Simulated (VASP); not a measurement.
# In8BAs8Cl3 in VASP: further runs, part 2 of 2

VASP 6.6.1. Earlier steps stand in the parts before.

### Step 4. Single point, PBE

INCAR reads:

```
SYSTEM = In8BAs8Cl3
PREC     = Accurate       ! precision mode
ENCUT    = 520            ! plane-wave cutoff, eV
EDIFF    = 1E-6           ! SCF threshold, eV
ISMEAR   = -1             ! smearing method
SIGMA    = 0.1            ! smearing width, eV
LREAL    = Auto         
LASPH    = .True.         ! aspherical terms in the spheres
NELM     = 80             ! most SCF steps
ALGO     = Normal         ! electronic algorithm
ISIF     = 2              ! what is computed and relaxed
LWAVE    = .False.        ! write WAVECAR
LCHARG   = .True.         ! write CHGCAR
GGA      = PE             ! functional
LELF     = .True.         ! ELF
LVHAR    = .True.       
NBANDS   = 100            ! bands
```

KPOINTS reads:

```
Automatic mesh
0
Gamma
  1 2 1
  0 0 0
```

POSCAR reads:

```
In8BAs8Cl3
1.0
    8.6367770000      0.0000000000      0.0000000000
    0.0000000000      6.1071230000      0.0000000000
    0.0000000000      0.0000000000     19.4775820000
In As B Cl
8 8 1 3
Direct
    0.0050944930      0.7742762017      0.1658419408
    0.2500006658      0.2500031521      0.0513410751
    0.7500019973      0.2500031521      0.0513410751
    0.5023054318      0.7913218712      0.1685322131
    0.5205182442      0.7872937879      0.3815103949
    0.7484504926      0.3408642662      0.2589592486
    0.2343235214      0.3883498007      0.2826274843
   -0.0290617669      0.7835113195      0.3658565011
    0.0000000000      0.0000000000      0.0513410751
    0.7417002894      0.5361444333      0.1420453524
    0.2512395538      0.5332298040      0.1603741163
    0.5000013315      0.0000000000      0.0513410751
    0.4929732468      0.0812821356      0.2812310070
    0.2530226264      0.6186382688      0.3856330832
    0.7394425027      0.4927033564      0.3955316425
    0.0085680110      0.0802505533      0.2758453282
    0.6594358057      0.6245821478      0.5772431095
    0.4899281294      0.7654504420      0.5538880545
    0.6366147928      0.3529321417      0.5817559900
    0.8303444676      0.7170806941      0.6125092940
```

The run is started by

```
$ cat potpaw_PBE.64/In_d/POTCAR potpaw_PBE.64/As/POTCAR potpaw_PBE.64/B/POTCAR potpaw_PBE.64/Cl/POTCAR > POTCAR
$ mpirun -np 1 vasp_std > vasp.out
```

Run time: 7.3 min. Hardware: 1 thread of Intel Xeon Platinum 8259CL at 2.50GHz (Skylake/Cascade Lake), shared host; peak memory 0.95 GiB.

It converged, with:

| Property | Result |
| --- | --- |
| Free energy | -69.8435 eV |
| Largest force | 2.470 eV/Å |
| Band gap on the k mesh | 0.24 eV |

Forces in eV/Å, atoms in the order of the input:
```
In  -0.431  0.758  0.173
In  -0.020 -0.249  0.773
In   0.062 -1.373 -0.205
In  -0.394  0.703  0.514
In   0.414  0.554 -0.813
In  -0.091 -0.930  1.186
In   0.540 -1.579 -0.149
In  -0.075 -0.412  0.397
As  -0.073  0.267 -0.966
As   0.457  1.472  0.588
As   0.372  0.064 -0.951
As   0.019  0.262 -0.951
As   0.151 -0.009 -0.117
As  -1.006 -0.111  1.364
As   0.722  0.320 -0.489
As  -0.616  0.274 -0.518
B   -0.396  0.595  0.444
Cl   0.290  0.791 -0.041
Cl  -0.288 -2.451 -0.114
Cl   0.361  1.054 -0.125
```

Levels at points of the mesh, in eV from the valence-band top:
| k point | band 80 | band 81 | band 82 | band 83 | band 84 | band 85 | band 86 | band 87 | band 88 | band 89 |
| --- | --- | --- | --- | --- | --- | --- | --- | --- | --- | --- |
| (0.00, 0.00, 0.00) | -0.91 | -0.61 | -0.52 | -0.48 | 0.00 | 0.24 | 0.71 | 0.90 | 1.20 | 1.51 |
| (0.00, 0.50, 0.00) | -0.93 | -0.81 | -0.69 | -0.62 | -0.50 | 0.42 | 0.71 | 0.94 | 1.12 | 1.33 |

Caveat: the k points lie up to 0.73 Å⁻¹ apart; the atoms stand as in a frame of molecular dynamics; spin-orbit coupling is left out, which moves the levels of the heavy elements.

### Step 5. Single point, PBE

INCAR reads:

```
  ALGO = Normal
  EDIFF = 1E-7
  ENCUT = 520
  GGA = PE
  ISIF = 2
  ISMEAR = -1
  LASPH = True
  LCHARG = True
  LELF = True
  LREAL = Auto
  LVHAR = True
  LWAVE = False
  NBANDS = 100
  NELM = 60
  PREC = Accurate
  SIGMA = 0.1
```

KPOINTS reads:

```
k-points
0
Gamma
  1 2 1
```

POSCAR reads:

```
In8BAs8Cl3
1.0
    8.6367770000      0.0000000000      0.0000000000
    0.0000000000      6.1071230000      0.0000000000
    0.0000000000      0.0000000000     19.4775820000
In As B Cl
8 8 1 3
Direct
   -0.0056734127      0.7737685978      0.1666788003
    0.2500006658      0.2500031521      0.0513410751
    0.7500019973      0.2500031521      0.0513410751
    0.5127954560      0.7950552167      0.1648561921
    0.4929732468      0.7460141215      0.3701999560
    0.7504998682      0.3277811827      0.2776936069
    0.2428220620      0.3337905590      0.2730010327
    0.0069354575      0.7482082807      0.3684748959
    0.0000000000      0.0000000000      0.0513410751
    0.7508009064      0.5205069556      0.1572423107
    0.2554425106      0.5580041535      0.1554761777
    0.5000013315      0.0000000000      0.0513410751
    0.4899628646      0.0657756525      0.2860057270
    0.2454619356      0.5462146415      0.4052505080
    0.7519355889      0.5532883487      0.4008351755
    0.0038671833      0.0689850196      0.2798550662
    0.6584979559      0.6350780883      0.5975947117
    0.4965046568      0.7616024763      0.5578567196
    0.6415124531      0.3693883356      0.6223565122
    0.8404176697      0.7623556951      0.6007881266
```

Potentials or basis: VASP PAW PBE potentials, release 64 (In_d, As, B, Cl).

The run is started by

```
$ cat potpaw_PBE.64/In_d/POTCAR potpaw_PBE.64/As/POTCAR potpaw_PBE.64/B/POTCAR potpaw_PBE.64/Cl/POTCAR > POTCAR
$ mpirun -np 1 vasp_std > vasp.out
```

OUTCAR:

```text
EDIFF = 1E-7
   ENCUT = 520
   GGA = PE
   ISIF = 2
   ISMEAR = -1
   LASPH = True
   LREAL = Auto
   NELM = 60
   PREC = Accurate

 ion  position               nearest neighbor table
   1  0.994  0.774  0.167-  10 2.62  11 2.62   9 2.64  16 2.85   8 3.94   7 4.01
   2  0.250  0.250  0.051-  12 2.64   9 2.64  11 2.77
   3  0.750  0.250  0.051-  10 2.64   9 2.64  12 2.64
   4  0.513  0.795  0.165-  12 2.54  10 2.66  11 2.66  13 2.89   5 4.01
   5  0.493  0.746  0.370-  13 2.55  14 2.55  15 2.60   7 3.82   6 3.84   4 4.01
   6  0.750  0.328  0.278-  10 2.62  16 2.70  15 2.77  13 2.77   8 3.82   5 3.84
   7  0.243  0.334  0.273-  16 2.63  11 2.67  13 2.70  14 2.88   8 3.74   5 3.82   1 4.01
   8  0.007  0.748  0.368-  14 2.51  15 2.58  16 2.61   7 3.74   6 3.82   1 3.94
   9  0.000  0.000  0.051-   1 2.64   3 2.64   2 2.64
  10  0.751  0.521  0.157-   1 2.62   6 2.62   3 2.64   4 2.66
  11  0.255  0.558  0.155-   1 2.62   4 2.66   7 2.67   2 2.77
  12  0.500  0.000  0.051-   4 2.54   2 2.64   3 2.64
  13  0.490  0.066  0.286-   5 2.55   7 2.70   6 2.77   4 2.89
  14  0.245  0.546  0.405-   8 2.51   5 2.55   7 2.88
  15  0.752  0.553  0.401-   8 2.58   5 2.60   6 2.77
  16  0.004  0.069  0.280-   8 2.61   7 2.63   6 2.70   1 2.85
[... 310 lines left out ...]
      1     -17.9892      2.00000
      2     -16.7977      2.00000
      3     -16.6977      2.00000
      4     -14.5912      2.00000
      5     -14.5777      2.00000
      6     -14.5638      2.00000
[... 88 lines left out ...]
     95       3.0515      0.00000
     96       3.2373      0.00000
 [bands above 96 left out]

------------------------ aborting loop because EDIFF is reached ----------------------------------------

  FORCE on cell =-STRESS in cart. coord.  units (eV):
  Direction    XX          YY          ZZ          XY          YZ          ZX
  --------------------------------------------------------------------------------------
  -------------------------------------------------------------------------------------
  Total       14.7492130      2.2972642     -0.4791182      0.1286062     -5.0232959     -0.0753458
  in kB       23.0014924      3.5825983     -0.7471879      0.2005621     -7.8338623     -0.1175022
  external PRESSURE =       8.6123009 kB  Pullay stress =       0.0000000 kB

 VOLUME and BASIS-vectors are now :
 -----------------------------------------------------------------------------
  energy-cutoff  :      520.00
  volume of cell :     1027.36
      direct lattice vectors                 reciprocal lattice vectors
     8.636777000  0.000000000  0.000000000     0.115783932  0.000000000  0.000000000
     0.000000000  6.107123000  0.000000000     0.000000000  0.163743222  0.000000000
     0.000000000  0.000000000 19.477582000     0.000000000  0.000000000  0.051341075

 POSITION                                       TOTAL-FORCE (eV/Angst)
 -----------------------------------------------------------------------------------
      8.58778      4.72550      3.24650         0.206732      0.988229      0.411938
      2.15920      1.52680      1.00000        -0.076656     -0.175451      1.105988
      6.47760      1.52680      1.00000         0.061684     -0.613175      0.535806
      4.42890      4.85550      3.21100        -0.225570      0.502759      1.096995
      4.25770      4.55600      7.21060         0.252141      0.385361      0.054019
      6.48190      2.00180      5.40880        -0.240783     -0.513200      0.928961
[... 12 lines left out ...]
      5.54060      2.25590     12.12200        -0.135806     -0.947224      0.504715
      7.25850      4.65580     11.70190        -0.317461      0.156858      0.099408
 -----------------------------------------------------------------------------------
    total drift:                                0.016325     -0.041559     -0.011254

  FREE ENERGIE OF THE ION-ELECTRON SYSTEM (eV)
  ---------------------------------------------------
  free  energy   TOTEN  =       -70.8300227613 eV

  energy  without entropy=      -70.7322370367  energy(sigma->0) =      -70.78112990
```

OSZICAR:

```text
N       E                     dE             d eps       ncg     rms          rms(c)
DAV:   1     0.153908504298E+04    0.15391E+04   -0.69162E+04   400   0.151E+03
DAV:   2     0.153920076420E+03   -0.13852E+04   -0.13471E+04   456   0.375E+02
DAV:   3    -0.625678043272E+02   -0.21649E+03   -0.21383E+03   512   0.179E+02
[... 18 lines left out ...]
DAV:  22    -0.708300218785E+02   -0.11886E-05   -0.10653E-07   328   0.986E-04    0.378E-04
DAV:  23    -0.708300225240E+02   -0.64544E-06   -0.54884E-08   296   0.757E-04    0.331E-04
DAV:  24    -0.708300226364E+02   -0.11249E-06   -0.81426E-09   272   0.559E-04    0.240E-04
DAV:  25    -0.708300227380E+02   -0.10153E-06   -0.12006E-08   272   0.467E-04    0.100E-04
DAV:  26    -0.708300227613E+02   -0.23341E-07   -0.34816E-09   240   0.376E-04
   1 F= -.70830023E+02 E0= -.70781130E+02  d E =-.977857E-01
```

Wall time 6.2 min (1 thread of Intel Xeon 6975P-C (Granite Rapids), shared host); peak memory 0.94 GiB.

What came out:

- Free energy: -70.8300 eV
- Largest force: 1.492 eV/Å
- Band gap on the k mesh: 0.41 eV

Forces in eV/Å, atoms in the order of the input:
```
In   0.207  0.988  0.412
In  -0.077 -0.175  1.106
In   0.062 -0.613  0.536
In  -0.226  0.503  1.097
In   0.252  0.385  0.054
In  -0.241 -0.513  0.929
In   0.328 -0.082  0.704
In  -0.444  0.904 -0.220
As  -0.039  0.217 -1.016
As  -0.107  0.377 -0.115
As   0.062 -0.385 -0.313
As   0.047  0.432 -1.427
As   0.436  0.211 -0.850
As   0.312 -1.086 -0.208
As  -0.098 -0.747 -0.387
As  -0.464 -0.441 -0.377
B    0.053  0.741 -0.928
Cl   0.390  0.076  0.399
Cl  -0.136 -0.947  0.505
Cl  -0.317  0.157  0.099
```

Levels at points of the mesh, in eV from the valence-band top:
```csv
k point,band 81,band 82,band 83,band 84,band 85,band 86,band 87,band 88
"(0.00, 0.00, 0.00)",-0.57,-0.46,-0.44,0.00,0.41,0.78,1.10,1.50
"(0.00, 0.50, 0.00)",-0.71,-0.65,-0.64,-0.52,0.49,0.75,1.23,1.51
```

Caveat: the k points lie up to 0.73 Å⁻¹ apart; spin-orbit coupling is left out, which moves the levels of the heavy elements.

### Step 6. The runs side by side

| cell | gap on the mesh (eV) | largest force (eV/Å) |
| --- | --- | --- |
| as given, atomic positions A | 0.28 | 2.87 |
| as given, atomic positions B | 0.38 | 1.76 |
| as given, atomic positions C | 0.24 | 2.47 |
| as given, atomic positions D | 0.41 | 1.49 |

Alike in all rows: task single point; level PBE; potentials or basis VASP PAW PBE potentials, release 64 (In_d, As, B, Cl); no spin polarisation; k mesh 1 × 2 × 1; cutoff (eV) 520; smearing fermi-dirac 0.1 eV.

Caveats: all runs use coarse meshes; spin-orbit coupling is left out, which moves the levels of the heavy elements; the atoms stand as in a frame of molecular dynamics (at least some runs).

Total energies depend on the potentials used, so only differences within one code and one set of settings carry meaning.
